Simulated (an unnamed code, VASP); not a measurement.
# Cross-check of HgPbSe2 between VASP and the unnamed code, part 2 of 2

One calculation is typed for both programs; each brings its own data sets and cutoff. How far apart do they land? The cell is invented: As first built, before any earlier steps moved the atoms: it takes the CdHgSe2 structure with some of its atoms replaced by other elements, volume scaled by an estimate. It may not be a known or stable phase. The cell comes out of the VASP series on this material, whose earlier steps may have relaxed, scaled or displaced it; both programs get it as it stands.

VASP 6.6.1 and the unnamed code.

So far. Step 2 (VASP: band structure, r2SCAN): The run ends at a pressure of 0.46 GPa, with forces up to 0.078 eV/Å.

## Step 3: unnamed code: band structure, r2SCAN

Level of this step: the unnamed code beside VASP: Kohn-Sham DFT, plane waves, r2SCAN (unnamed code).

The unnamed code runs on its default PAW (the set named soft_2) files.

The same cell, functional, mesh and smearing now go to the unnamed code, which takes its cutoff from its data sets.

Contents of input.yaml:

```yaml
crystal:
  lattice:
    - [4.5550684959, 0.0, 0.0]
    - [0.0, 4.5550684959, 0.0]
    - [0.0, 0.0, 6.5951362489]
  atoms:
    - { symbol: Pb, position: [0.5, 0.5, 0.5] }
    - { symbol: Hg, position: [0.0, 0.0, 0.0] }
    - { symbol: Se, position: [0.5, 0.0, 0.216309903] }
    - { symbol: Se, position: [0.0, 0.5, 0.783690097] }
hamiltonian:
  xc: r2scan
  pseudopotentials: { kind: paw }
kpoints:
  mp_grid: { grid: [5, 5, 4] }
  band_path:
    path:
      - [0.0, 0.0, 0.0]
      - [0.0, 0.13333, 0.0]
      - [0.0, 0.3, 0.0]
      - [0.0, 0.46667, 0.0]
      - [0.1, 0.5, 0.0]
      - [0.26667, 0.5, 0.0]
      - [0.43333, 0.5, 0.0]
      - [0.43333, 0.43333, 0.0]
      - [0.26667, 0.26667, 0.0]
      - [0.1, 0.1, 0.0]
      - [0.0, 0.0, 0.03333]
      - [0.0, 0.0, 0.2]
      - [0.0, 0.0, 0.36667]
      - [0.0, 0.0, 0.5]
      - [0.0, 0.16667, 0.5]
      - [0.0, 0.3, 0.5]
      - [0.0, 0.46667, 0.5]
      - [0.0, 0.5, 0.5]
      - [0.1, 0.5, 0.5]
      - [0.26667, 0.5, 0.5]
      - [0.43333, 0.5, 0.5]
      - [0.5, 0.5, 0.5]
      - [0.43333, 0.43333, 0.5]
      - [0.26667, 0.26667, 0.5]
      - [0.1, 0.1, 0.5]
      - [0.0, 0.5, 0.03333]
      - [0.0, 0.5, 0.2]
      - [0.0, 0.5, 0.36667]
      - [0.5, 0.5, 0.0]
      - [0.5, 0.5, 0.16667]
      - [0.5, 0.5, 0.33333]
      - [0.5, 0.5, 0.5]
    npoints: 1
scf:
  occupations: { method: gaussian, width: 0.05 }
  n_extra_bands: 8
output:
  forces: true
  stress: true
  eigenvalues: true
```

The run is started by

```console
> dft run input.yaml --threads 2 --pin off --max-ram 4608MiB --backend cpu --events-out ev --progress --plain --runs-dir out
```

Numbers of over 12 decimals in the logs are rounded to 6 here.

Log:

```text
scf.n_extra_bands = 8 over 33 filled bands (N_el = 66.0): the run solves 41 bands
Engine: dft, aarch64-unknown-linux-gnu
Pseudopotentials: kind: paw
Pseudopotential: Pb, paw, valence charge 14, recommended cutoff 500 eV (meta_gga), Pb.paw
Pseudopotential: Hg, paw, valence charge 20, recommended cutoff 500 eV (meta_gga), Hg.paw
Pseudopotential: Se, paw, valence charge 16, recommended cutoff 500 eV (meta_gga), Se.paw
Functional definition: r2SCAN
  parameter k0 = 0.174
  parameter k1 = 0.065
  parameter a1 = 4.9479
  exchange = r2scan_x(k0 = k0, k1 = k1, a1 = a1)
  correlation = r2scan_c
Crystal: 4 atoms, lattice volume = 136.840 Å³
Basis set: ecut = 500 eV, 3485 PW (Γ), exchange–correlation on 144×144×200 points (64 copies of the dense FFT grid, shifted against one another)
Bands: 41, of which v1, the nominal top of the filled ones, is band 33 counted from 1 (32 counted from 0)
Symmetry: 8 space group operations
Space group: P-4m2 (ITA 115), of the structure as read, at distance tolerance 5.2e-5 Å
k-points: 18 of 100 (time reversal used)
Non-local potential: Pb, projectors of the file, l = 0: 2, l = 1: 2, l = 2: 2, l = 3: 2
Non-local potential: Hg, projectors of the file, l = 0: 3, l = 1: 2, l = 2: 2, l = 3: 1
Non-local potential: Se, projectors of the file, l = 0: 2, l = 1: 2, l = 2: 3, l = 3: 1
PAW form: soft (Blöchl's): semilocal exchange-correlation on the pseudo side does not see the compensation charge
PAW frozen core: Pb, regenerated for the run's functional (the file was generated under x = pbe(κ = 0.804, μ = 0.219515), c = pbe(β = 0.066725))
PAW frozen core: Hg, regenerated for the run's functional (the file was generated under x = pbe(κ = 0.804, μ = 0.219515), c = pbe(β = 0.066725))
PAW frozen core: Se, regenerated for the run's functional (the file was generated under x = pbe(κ = 0.804, μ = 0.219515), c = pbe(β = 0.066725))
PAW one-centre angular grid: Pb, 590 points (default); XC on 160 Gauss nodes
PAW one-centre angular grid: Hg, 590 points (default); XC on 160 Gauss nodes
PAW one-centre angular grid: Se, 590 points (default); XC on 160 Gauss nodes
Initial density: superposition of atomic densities (neutral atoms: chi_scale 0, normalization atom), corrected by the library's trained network
Initial wavefunctions: pseudopotential atomic-orbital guess
Functional: x = r2scan, c = r2scan; τ floored in thin density (d = 2e-4 eV/Å³)
SCF iter   1: F=—  HF=-36706.140503 eV  |F-HF|=—  |Δ(HF+E_count)|=         —  Δρ=6.42e-3  dr2=4.96e-2  dr2_τ=2.79e-2  ethr=1.77e-3  ⟨swp⟩=7.6  Hψ=3042  notcnv=0  defer=6
preconditioner: auto → Resta (q_TF=auto, 2.416 Å⁻¹)  ε∞=3.0  [insulator: Δε(μ)=0.590 eV  Ē_g=13.695 eV  σ=0.050 eV  W_gap=1.00  n_scr=36 (ndim 8)  ℏωp=19.6 eV  f_vac=0.211  D(μ)=0.00/eV (n_scr^D=0)  ε∞_Penn≈3.0]
SCF iter   2: F=—  HF=-36706.142291 eV  |F-HF|=—  |Δ(HF+E_count)|=   1.79e-3  Δρ=2.98e-3  dr2=8.64e-3  dr2_τ=1.07e-3  ethr=7.52e-5  ⟨swp⟩=2.0  Hψ=1223  notcnv=0  defer=55
SCF iter   3: F=—  HF=-36706.142440 eV  |F-HF|=—  |Δ(HF+E_count)|=   1.50e-4  Δρ=9.01e-4  dr2=1.10e-3  dr2_τ=4.27e-5  ethr=1.31e-5  ⟨swp⟩=2.0  Hψ=1032  notcnv=0  defer=55
SCF iter   4: F=—  HF=-36706.142568 eV  |F-HF|=—  |Δ(HF+E_count)|=   1.28e-4  Δρ=2.67e-4  dr2=1.04e-4  dr2_τ=6.68e-6  ethr=1.67e-6  ⟨swp⟩=2.0  Hψ=1199  notcnv=0  defer=55
SCF iter   5: F=—  HF=-36706.142609 eV  |F-HF|=—  |Δ(HF+E_count)|=   4.12e-5  Δρ=7.55e-5  dr2=1.16e-5  dr2_τ=8.63e-7  ethr=1.57e-7  ⟨swp⟩=2.0  Hψ=935  notcnv=0  defer=55
SCF iter   6: F=—  HF=-36706.142630 eV  |F-HF|=—  |Δ(HF+E_count)|=   2.06e-5  Δρ=2.59e-5  dr2=1.32e-6  dr2_τ=1.01e-7  ethr=1.76e-8  ⟨swp⟩=2.0  Hψ=925  notcnv=0  defer=55
SCF iter   7: F=-36706.142631 eV  HF=-36706.142630 eV  |F-HF|=2.57e-8  |Δ(HF+E_count)|=   7.32e-7  Δρ=6.50e-6  dr2=6.97e-8  dr2_τ=4.33e-9  ethr=1.52e-10  ⟨swp⟩=8.8  Hψ=3782  notcnv=0
SCF 1 converged in 7 iterations: F = -36706.142631 eV  dr2 = 6.97e-8
  greatest PAW one-centre occupation: 1.001 electrons in one spin orbital (limit 2), on the Hg atom at site 1 (counted from 0), in its partial waves of l = 0
NSCF: frozen V_eff on 32 k-points
SCF converged after 7 iterations
Free energy (F): -36706.142631 eV
Harris-Foulkes:  -36706.142630 eV  (|F-HF|=2.57e-8)
Internal energy: -36706.142631 eV  (E = F + TS)
E sigma→0 (E₀):  -36706.142631 eV
Fermi energy:    6.737345 eV
--- Per-component energies (eV) ---
  E_band       = -1495.733689
  E_kinetic    = 1126.017681
  E_local      = -10636.667236  (includes V_loc(G=0)·N_el)
  E_nonlocal   = -764.925048
  E_hartree    = 4884.391586
  E_xc         = -611.951088
  E_vxc        = -645.119069  (∫ρ·V_xc dr)
  E_paw        = -24252.613647  (= ΣΔE_a)
  E_vpaw       = -385.160784  (= ΣTr[D̂ρ^β])
  E_aug_tail   = -0.000031  (compensation charges beyond the density's cutoff)
  E_vtau       = 41.333645  (kinetic-family band-sum trace: ∫τ·v_τ [+ j·A + Jᵃ·Aᵃ] dr)
  E_ewald      = -6447.681884
  E_core_change = -2.712966  (= ΣΔE_core)
  E_smearing   = -0.000000  (= −TS)
  E_closure    = -0.000000  (closes the sum)
  Σ components = -36706.142631   (vs F -36706.142631, Δ=0.00e0)
--- Forces (eV/Å), atoms counted from 1 ---
  atom   1  Pb    -0.00000000     0.00000000     0.00000000
  atom   2  Hg     0.00000000     0.00000000    -0.00000000
  atom   3  Se     0.00000000    -0.00000000     0.05415989
  atom   4  Se     0.00000000    -0.00000000    -0.05415989
  max |Σ_I F_I| component: 6.25e-17 eV/Å
--- Stress (GPa, compression-positive) ---
        0.404688       0.000000       0.000000
        0.000000       0.404688      -0.000000
        0.000000      -0.000000       0.377325
  P = ⅓ Tr σ = 0.3956 GPa (3.956 kbar)
--- Band table (eV; the first three rows and the last of 18) ---
  k-point 0: bands = [... 29 lower, 3.7882, 5.3338, 5.5684, 5.5684, 7.8354, 8.2857, 9.6363, 9.6363, ... 4 higher]
  k-point 1: bands = [... 29 lower, 3.9563, 5.2710, 5.2710, 5.8954, 7.7282, 8.4213, 9.9531, 9.9531, ... 4 higher]
  k-point 2: bands = [... 29 lower, 4.2315, 4.8811, 4.8811, 6.4671, 7.4597, 8.6579, 9.6981, 10.2967, ... 4 higher]
  k-point 17: bands = [... 29 lower, 3.3154, 3.7686, 4.2434, 6.3500, 8.8271, 9.3255, 10.1469, 11.3455, ... 4 higher]
```

It took 41 s on 2 threads of Arm Neoverse N1, shared host; peak memory 0.65 GiB; 81 s of CPU time.

## Step 4: Side by side

Known differences besides the PAW data sets themselves: VASP keeps PBE cores, the unnamed code makes them for the functional; the data sets hold 66 valence electrons in the unnamed code (default PAW (the set named soft_2) files) and 38 in VASP; the cutoff is 500 eV in the unnamed code and 400 eV in VASP. Total energies have different zeros and are not compared.

Both answers:

| quantity | unnamed code | VASP | difference |
| --- | --- | --- | --- |
| pressure (GPa) | 0.40 | 0.46 | -0.07 |
| gap over the path points (eV) | 0.397 | 0.385 | +0.012 |

Forces (eV/Å; atoms numbered as in POSCAR):

| atom | unnamed code x, y, z | VASP x, y, z |
| --- | --- | --- |
| Pb1 | 0.000, 0.000, 0.000 | 0.000, 0.000, 0.000 |
| Hg2 | 0.000, 0.000, 0.000 | 0.000, 0.000, 0.000 |
| Se3 | 0.000, 0.000, 0.054 | 0.000, 0.000, 0.078 |
| Se4 | 0.000, 0.000, -0.054 | 0.000, 0.000, -0.078 |

Levels at points of the path, from each program's valence-band top (eV; 4 filled, then empty):

| k (reciprocal lattice) | unnamed code | VASP |
| --- | --- | --- |
| 0.000 0.000 0.000 | -2.70 -1.16 -0.92 -0.92 1.34 1.79 3.15 | -2.71 -1.16 -0.92 -0.92 1.34 1.79 3.14 |
| 0.000 0.133 0.000 | -2.61 -1.32 -0.97 -0.81 1.53 2.07 3.07 | -2.62 -1.32 -0.97 -0.81 1.53 2.06 3.06 |
| 0.000 0.300 0.000 | -2.29 -1.98 -1.17 -0.49 1.79 2.51 3.40 | -2.29 -1.98 -1.17 -0.50 1.79 2.51 3.39 |
| 0.000 0.467 0.000 | -2.60 -1.92 -1.46 -0.30 1.90 3.01 3.23 | -2.60 -1.92 -1.46 -0.30 1.89 3.01 3.23 |
| 0.100 0.500 0.000 | -2.62 -2.09 -1.70 -0.21 2.15 2.93 3.08 | -2.62 -2.09 -1.70 -0.21 2.14 2.92 3.08 |
| 0.267 0.500 0.000 | -2.68 -2.63 -2.26 -0.24 2.08 2.10 2.75 | -2.68 -2.63 -2.26 -0.24 2.08 2.09 2.74 |
| 0.433 0.500 0.000 | -2.85 -2.84 -2.31 -0.52 1.52 1.52 2.60 | -2.85 -2.85 -2.31 -0.52 1.51 1.51 2.59 |
| 0.433 0.433 0.000 | -2.89 -2.79 -2.31 -0.48 1.50 1.65 2.63 | -2.90 -2.79 -2.31 -0.49 1.49 1.64 2.62 |
| 0.267 0.267 0.000 | -3.02 -2.15 -1.92 -0.17 1.82 2.78 3.03 | -3.02 -2.15 -1.92 -0.17 1.81 2.78 3.03 |
| 0.100 0.100 0.000 | -2.79 -1.34 -1.13 -0.65 1.63 2.11 2.83 | -2.80 -1.34 -1.13 -0.65 1.62 2.11 2.83 |

The forces differ by 9.8 meV/Å r.m.s., which is 30.7 % of the r.m.s. force of 0.03 eV/Å (both taken over all components). Among the levels compared (up to four filled and three empty ones at each point), filled levels agree within 7 meV and empty ones within 12 meV. The unnamed code's pressure holds a Pulay correction of 0.02 GPa; VASP's holds none.

## Step 5: Results

| Property | Result |
| --- | --- |
| difference in gap over the path points (band structure, r2SCAN) | 0.012 eV |
| r.m.s. force difference (band structure, r2SCAN) | 9.8 meV/Å |

In words: The r.m.s. force difference is 9.8 meV/Å (band structure, r2SCAN), within the 12 meV/Å picked in this series as the mark of a large difference. Differences of this kind measure data sets and numerical settings, not the functional's error against experiment.

[Lines on the potential files, build, host, timing and source positions are cut from VASP's logs without a mark.]

[Logs are printed without paths, hosts, clocks, repeated set-up lines and the standing remarks that a program may print on its own settings, such as how far it seeks lower states.]

[Hosts, paths, dates, database ids (printed as entryN), source tags and the programs' standing remarks are cut or masked in the printed files.]
